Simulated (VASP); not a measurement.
# CsZn4P3 (P4/mmm) in VASP: single point with r2SCAN

Aim: the single point of CsZn4P3 with r2SCAN.

Program: VASP 6.6.1. These are calculated values, not measurements. Logs are shortened: lines on timing, memory, paths and dates and some standing lists are left out, and cuts for length are marked.

### Step 1. The cell of the first run

Symmetry: P4/mmm, No. 123, tetragonal system. Conventional cell: a = 4.085 Å, b = 4.085 Å, c = 10.333 Å, α = 90.00°, β = 90.00°, γ = 90.00°. Within 4.8 Å of Cs (site symmetry 4/mmm) lie 8 P at 3.69 Å and 4 Cs at 4.09 Å and 8 Zn at 4.12 Å. Zn (site symmetry 2mm) has 4 P at 2.41 to 2.59 Å and 5 Zn at 2.89 to 3.17 Å within 3.2 Å. Within 3.2 Å of P (site symmetry 4mm) lie 4 Zn at 2.41 Å. Within 3.4 Å of P (site symmetry 4/mmm) lie 8 Zn at 2.59 Å.

### Step 2. Single point, r2SCAN

Input file POSCAR:

```
CsZn4P3
1.0
    4.0853000000      0.0000000000      0.0000000000
    0.0000000000      4.0853000000      0.0000000000
    0.0000000000      0.0000000000     10.3326000000
Cs Zn P
1 4 3
Direct
    0.0000000000      0.0000000000      0.5000000000
    0.0000000000      0.5000000000      0.1533900000
    0.5000000000      0.0000000000      0.1533900000
    0.0000000000      0.5000000000      0.8466100000
    0.5000000000      0.0000000000      0.8466100000
    0.5000000000      0.5000000000      0.2777100000
    0.5000000000      0.5000000000      0.7222900000
    0.0000000000      0.0000000000      0.0000000000
```

Input file INCAR.step1:

```
PREC = Accurate
ENCUT = 550
ISMEAR = 0
SIGMA = 0.1
LREAL = F
LASPH = T
NELM = 120
NBANDS = 46
GGA = PE
ALGO = Normal
EDIFF = 1E-5
LWAVE = T
LCHARG = F
GGA_COMPAT = F
```

Input file INCAR.step2:

```
PREC = Accurate
ENCUT = 550
EDIFF = 1E-6
ISMEAR = 0
SIGMA = 0.1
LREAL = F
LASPH = T
NELM = 120
ALGO = Normal
ISIF = 2
LWAVE = F
LCHARG = F
METAGGA = R2SCAN
LMIXTAU = T
NBANDS = 46
ISTART = 1
GGA_COMPAT = F
```

Input file KPOINTS:

```
Automatic mesh
0
Gamma
  4 4 2
```

Potentials or basis: VASP PAW PBE potentials, release 64 (Cs_sv, Zn, P).

On the command line:

```console
$ cat potpaw_PBE.64/Cs_sv/POTCAR potpaw_PBE.64/Zn/POTCAR potpaw_PBE.64/P/POTCAR > POTCAR
$ cp INCAR.step1 INCAR
$ mpirun -np 1 vasp_std > vasp.out
$ cp INCAR.step2 INCAR
$ mpirun -np 1 vasp_std > vasp.out
```

OUTCAR:

```text
PREC = Accurate
   ENCUT = 550
   EDIFF = 1E-6
   ISMEAR = 0
   LREAL = F
   LASPH = T
   NELM = 120
   ISIF = 2
   METAGGA = R2SCAN
   ISTART = 1

 ion  position               nearest neighbor table
   1  0.000  0.000  0.500-
   2  0.000  0.500  0.153-   6 2.41   6 2.41   8 2.59   8 2.59   3 2.89   3 2.89   3 2.89   3 2.89

   3  0.500  0.000  0.153-   6 2.41   6 2.41   8 2.59   8 2.59   2 2.89   2 2.89   2 2.89   2 2.89

   4  0.000  0.500  0.847-   7 2.41   7 2.41   8 2.59   8 2.59   5 2.89   5 2.89   5 2.89   5 2.89

   5  0.500  0.000  0.847-   7 2.41   7 2.41   8 2.59   8 2.59   4 2.89   4 2.89   4 2.89   4 2.89

   6  0.500  0.500  0.278-   2 2.41   3 2.41   3 2.41   2 2.41
   7  0.500  0.500  0.722-   4 2.41   5 2.41   5 2.41   4 2.41
   8  0.000  0.000  0.000-   2 2.59   3 2.59   4 2.59   5 2.59   2 2.59   4 2.59   3 2.59   5 2.59

  LATTYP: Found a simple tetragonal cell.
 ALAT       =     4.0853000000
 C/A-ratio  =     2.5292145008

  Lattice vectors:

 A1 = (   4.0853000000,   0.0000000000,   0.0000000000)
 A2 = (   0.0000000000,   4.0853000000,   0.0000000000)
 A3 = (   0.0000000000,   0.0000000000,  10.3326000000)

Analysis of symmetry for initial positions (statically):
=====================================================================
 Subroutine PRICEL returns:
 Original cell was already a primitive cell.

 Routine SETGRP: Setting up the symmetry group for a
 simple tetragonal supercell.

 Subroutine GETGRP returns: Found 16 space group operations
 (whereof 16 operations were pure point group operations)
 out of a pool of 16 trial point group operations.

The static configuration has the point symmetry D_4h.

Analysis of symmetry for dynamics (positions and initial velocities):
=====================================================================
 Subroutine PRICEL returns:
 Original cell was already a primitive cell.

 Routine SETGRP: Setting up the symmetry group for a
 simple tetragonal supercell.

 Subroutine GETGRP returns: Found 16 space group operations
 (whereof 16 operations were pure point group operations)
 out of a pool of 16 trial point group operations.

The dynamic configuration has the point symmetry D_4h.

 Subroutine INISYM returns: Found 16 space group operations
 (whereof 16 operations are pure point group operations),
 and found     1 'primitive' translations

----------------------------------------------------------------------------------------

                                     Primitive cell

  volume of cell :     172.4477

  direct lattice vectors                    reciprocal lattice vectors
     4.085300000  0.000000000  0.000000000     0.244780065  0.000000000  0.000000000
     0.000000000  4.085300000  0.000000000     0.000000000  0.244780065  0.000000000
     0.000000000  0.000000000 10.332600000     0.000000000  0.000000000  0.096781062

  length of vectors
     4.085300000  4.085300000 10.332600000     0.244780065  0.244780065  0.096781062

  position of ions in fractional coordinates (direct lattice)
     0.000000000  0.000000000  0.500000000
     0.000000000  0.500000000  0.153390000
     0.500000000  0.000000000  0.153390000
     0.000000000  0.500000000  0.846610000
     0.500000000  0.000000000  0.846610000
     0.500000000  0.500000000  0.277710000
     0.500000000  0.500000000  0.722290000
     0.000000000  0.000000000  0.000000000

  ion indices of the primitive-cell ions
   primitive index   ion index
                 1           1
                 2           2
                 3           3
                 4           4
                 5           5
                 6           6
                 7           7
                 8           8

----------------------------------------------------------------------------------------

 KPOINTS: Automatic mesh

Automatic generation of k-mesh.
 Grid dimensions read from file:
 generate k-points for:    4    4    2

 Generating k-lattice:

  Cartesian coordinates                     Fractional coordinates (reciprocal lattice)
     0.061195016  0.000000000  0.000000000     0.250000000  0.000000000  0.000000000
     0.000000000  0.061195016  0.000000000     0.000000000  0.250000000  0.000000000
     0.000000000  0.000000000  0.048390531     0.000000000  0.000000000  0.500000000

  Length of vectors
     0.061195016  0.061195016  0.048390531

  Shift w.r.t. Gamma in fractional coordinates (k-lattice)
     0.000000000  0.000000000  0.000000000

 Subroutine IBZKPT returns following result:
 ===========================================

 Found     12 irreducible k-points:

 Following reciprocal coordinates:
            Coordinates               Weight
  0.000000  0.000000  0.000000      1.000000
  0.250000  0.000000  0.000000      4.000000
  0.500000  0.000000  0.000000      2.000000
  0.250000  0.250000  0.000000      4.000000
  0.500000  0.250000  0.000000      4.000000
  0.500000  0.500000  0.000000      1.000000
  0.000000  0.000000  0.500000      1.000000
  0.250000  0.000000  0.500000      4.000000
  0.500000  0.000000  0.500000      2.000000
  0.250000  0.250000  0.500000      4.000000
  0.500000  0.250000  0.500000      4.000000
  0.500000  0.500000  0.500000      1.000000
   k-points           NKPTS =     12   k-points in BZ     NKDIM =     12   number of bands    NBANDS=     46
   number of dos      NEDOS =    301   number of ions     NIONS =      8
   total plane-waves  NPLWV =  81920
   dimension x,y,z NGX =    32 NGY =   32 NGZ =   80
   dimension x,y,z NGXF=    64 NGYF=   64 NGZF=  160
   ions per type =               1   4   3
   NGX,Y,Z   is equivalent  to a cutoff of  13.02, 13.02, 12.87 a.u.
   NGXF,Y,Z  is equivalent  to a cutoff of  26.04, 26.04, 25.74 a.u.
 SYSTEM =  unknown system
   PREC   = accura    normal or accurate (medium, high low for compatibility)
   ISTART =      1    job   : 0-new  1-cont  2-samecut
   ICHARG =      0    charge: 1-file 2-atom 10-const
   ISPIN  =      1    spin polarized calculation?
   LNONCOLLINEAR =      F non collinear calculations
   LSORBIT =      F    spin-orbit coupling
   LASPH  =      T    aspherical Exc in radial PAW
   ENCUT  =  550.0 eV  40.42 Ry    6.36 a.u.   7.81  7.81 19.76*2*pi/ulx,y,z
   NELM   =    120;   NELMIN=  2; NELMDL=  0     # of ELM steps
   EDIFF  = 0.1E-05   stopping-criterion for ELM
   LREAL  =      F    real-space projection
   EDIFFG = 0.1E-04   stopping-criterion for IOM
   NSW    =      0    number of steps for IOM
   IBRION =     -1    ionic relax: 0-MD 1-quasi-New 2-CG
   NFREE  =      0    steps in history (QN), initial steepest desc. (CG)
   ISIF   =      2    stress and relaxation
   ISYM   =      2    0-nonsym 1-usesym 2-fastsym
   POTIM  = 0.5000    time-step for ionic-motion
   TEBEG  =    0.0;   TEEND  =   0.0 temperature during run
   PSTRESS=    0.0 pullay stress
   NELECT =      72.0000    total number of electrons
   NUPDOWN=      -1.0000    fix difference up-down
   EMIN   =  10.00;   EMAX   =-10.00  energy-range for DOS
   EFERMI =   0.00;   METHOD = LEGACY
   ISMEAR =     0;   SIGMA  =   0.10  broadening in eV -4-tet -1-fermi 0-gaus
   EFERMI_NEDOS =   21; number of points for ismear=-14 and -15
   IALGO  =     38    algorithm
   IMIX   =      4    mixing-type and parameters
     AMIX     =   0.40;   BMIX     =  1.00
     AMIX_MAG =   1.60;   BMIX_MAG =  1.00
  volume/ion in A,a.u.               =      21.56       145.47
  Fermi-wavevector in a.u.,A,eV,Ry     =   1.223582  2.312235 20.370009  1.497153
  Thomas-Fermi vector in A             =   2.358688
   LORBIT       =      0    0 simple, 1 ext, 2 COOP (PROOUT), +10 PAW based schemes
   METAGGA = R2SCAN    functional components
   LHFCALC =     F    Hartree Fock is set to
   AEXX    =    0.0000 exact exchange contribution
   IVDW    =     0    specifies the selected vdW correction
   LEPSILON=     F    determine dielectric tensor
   LRPA    =     F    only Hartree local field effects (RPA)
 non-spin polarized calculation
 Gauss-broadening in eV      SIGMA  =   0.10
  energy-cutoff  :      550.00
  volume of cell :      172.45
 maximum number of plane-waves:      5084
 NGX is ok and might be reduce to    32
   NGX = 15   NGY = 15   NGZ = 39

 number of electron      72.0000021 magnetization

 Free energy of the ion-electron system (eV)
  ---------------------------------------------------
  ext. energy  EPLUGINS =         0.00000000
  ---------------------------------------------------
  free energy    TOTEN  =       -90.68231376 eV

  energy without entropy =      -90.68216731  energy(sigma->0) =      -90.68224054

 E-fermi :   3.3247     XC(G=0): -10.3027

 val. band max:        3.1251943363   @ k =   0.0000   0.0000   0.0000
 cond. band min:       3.5113471073   @ k =   0.0000   0.0000   0.0000
 fundamental gap:      0.3861527710
 Fermi energy:         3.3247413719

 k-point     1 :       0.0000    0.0000    0.0000
  band No.  band energies     occupation
      1     -19.5367      2.00000
      2      -9.3581      2.00000
      3      -8.4761      2.00000
      4      -7.6208      2.00000
      5      -5.9384      2.00000
      6      -5.6137      2.00000
[... 38 lines left out ...]
     45       7.8067      0.00000
     46       8.3041      0.00000

 k-point     2 :       0.2500    0.0000    0.0000
  band No.  band energies     occupation
      1     -19.4944      2.00000
      2      -8.9945      2.00000
      3      -8.1584      2.00000
      4      -7.6838      2.00000
      5      -6.0404      2.00000
      6      -5.9444      2.00000
[... 38 lines left out ...]
     45       8.4137      0.00000
     46       8.7920      0.00000

 k-point     3 :       0.5000    0.0000    0.0000
  band No.  band energies     occupation
      1     -19.4514      2.00000
      2      -8.3814      2.00000
      3      -7.9922      2.00000
      4      -7.7349      2.00000
      5      -6.3351      2.00000
      6      -6.0654      2.00000
[... 430 lines left out ...]
     45       9.2091      0.00000
     46       9.4722      0.00000

 k-point    12 :       0.5000    0.5000    0.5000
  band No.  band energies     occupation
      1     -19.3715      2.00000
      2      -7.8813      2.00000
      3      -7.2830      2.00000
      4      -7.2544      2.00000
      5      -6.4087      2.00000
      6      -6.4087      2.00000
[... 38 lines left out ...]
     45      11.5450      0.00000
     46      11.5450      0.00000

------------------------ aborting loop because EDIFF is reached ----------------------------------------

  FORCE on cell =-STRESS in cart. coord.  units (eV):
  Direction    XX          YY          ZZ          XY          YZ          ZX
  --------------------------------------------------------------------------------------
  -------------------------------------------------------------------------------------
  Total       -0.9838488     -0.9838488     -0.8213715      0.0000000      0.0000000     -0.0000000
  in kB       -9.1407415     -9.1407415     -7.6311971      0.0000000      0.0000000     -0.0000000
  external PRESSURE =      -8.6375600 kB  Pullay stress =       0.0000000 kB

 VOLUME and BASIS-vectors are now :
 -----------------------------------------------------------------------------
  energy-cutoff  :      550.00
  volume of cell :      172.45
      direct lattice vectors                 reciprocal lattice vectors
     4.085300000  0.000000000  0.000000000     0.244780065  0.000000000  0.000000000
     0.000000000  4.085300000  0.000000000     0.000000000  0.244780065  0.000000000
     0.000000000  0.000000000 10.332600000     0.000000000  0.000000000  0.096781062

 POSITION                                       TOTAL-FORCE (eV/Angst)
 -----------------------------------------------------------------------------------
      0.00000      0.00000      5.16630         0.000000     -0.000000      0.000000
      0.00000      2.04265      1.58492         0.000000     -0.000000      0.028583
      2.04265      0.00000      1.58492         0.000000      0.000000      0.028583
      0.00000      2.04265      8.74768         0.000000     -0.000000     -0.028583
      2.04265      0.00000      8.74768         0.000000     -0.000000     -0.028583
      2.04265      2.04265      2.86947         0.000000     -0.000000     -0.324339
      2.04265      2.04265      7.46313        -0.000000      0.000000      0.324339
      0.00000      0.00000      0.00000         0.000000     -0.000000      0.000000
 -----------------------------------------------------------------------------------
    total drift:                                0.000000      0.000000      0.000000

  FREE ENERGIE OF THE ION-ELECTRON SYSTEM (eV)
  ---------------------------------------------------
  free  energy   TOTEN  =       -90.6823137639 eV

  energy  without entropy=      -90.6821673104  energy(sigma->0) =      -90.68224054
```

It took 4.6 min on 1 thread of Intel Xeon 8481C, shared host; peak memory 0.35 GiB.

What came out:

| Quantity | Value |
| --- | --- |
| Free energy | -90.6823 eV |
| Pressure | -0.9 GPa |
| Largest force | 0.324 eV/Å |
| Band gap on the k mesh | 0.39 eV |

Forces on the atoms (eV/Å):
```
Cs   0.000  0.000  0.000
Zn   0.000  0.000  0.029
Zn   0.000  0.000  0.029
Zn   0.000  0.000 -0.029
Zn   0.000  0.000 -0.029
P    0.000  0.000 -0.324
P    0.000  0.000  0.324
P    0.000  0.000  0.000
```

Stress tensor (GPa, compression positive):
```
-0.91  0.00  0.00
 0.00 -0.91  0.00
 0.00  0.00 -0.76
```

Levels at points of the mesh, in eV from the valence-band top:
| k point | band 33 | band 34 | band 35 | band 36 | band 37 | band 38 | band 39 | band 40 |
| --- | --- | --- | --- | --- | --- | --- | --- | --- |
| (0.00, 0.00, 0.00) | -1.66 | -0.03 | 0.00 | 0.00 | 0.39 | 1.57 | 2.03 | 2.20 |
| (0.50, 0.00, 0.00) | -1.36 | -0.96 | -0.87 | -0.76 | 1.53 | 1.96 | 3.16 | 3.19 |
| (0.50, 0.50, 0.00) | -2.81 | -2.67 | -2.67 | -1.84 | 1.20 | 1.69 | 1.69 | 2.56 |
| (0.00, 0.00, 0.50) | -1.57 | -0.79 | -0.09 | -0.09 | 0.41 | 1.72 | 2.03 | 2.68 |
| (0.50, 0.00, 0.50) | -1.36 | -0.89 | -0.87 | -0.83 | 1.81 | 2.24 | 2.93 | 3.47 |
| (0.50, 0.50, 0.50) | -2.91 | -2.91 | -2.46 | -2.30 | 1.65 | 2.19 | 2.19 | 3.45 |

Caveat: semilocal functionals underestimate gaps, and a narrow one can read as zero; the PAW data sets were made with another functional, which shifts forces and pressure a little; spin-orbit coupling is left out, which moves the levels of the heavy elements. A k mesh can miss the band edges.
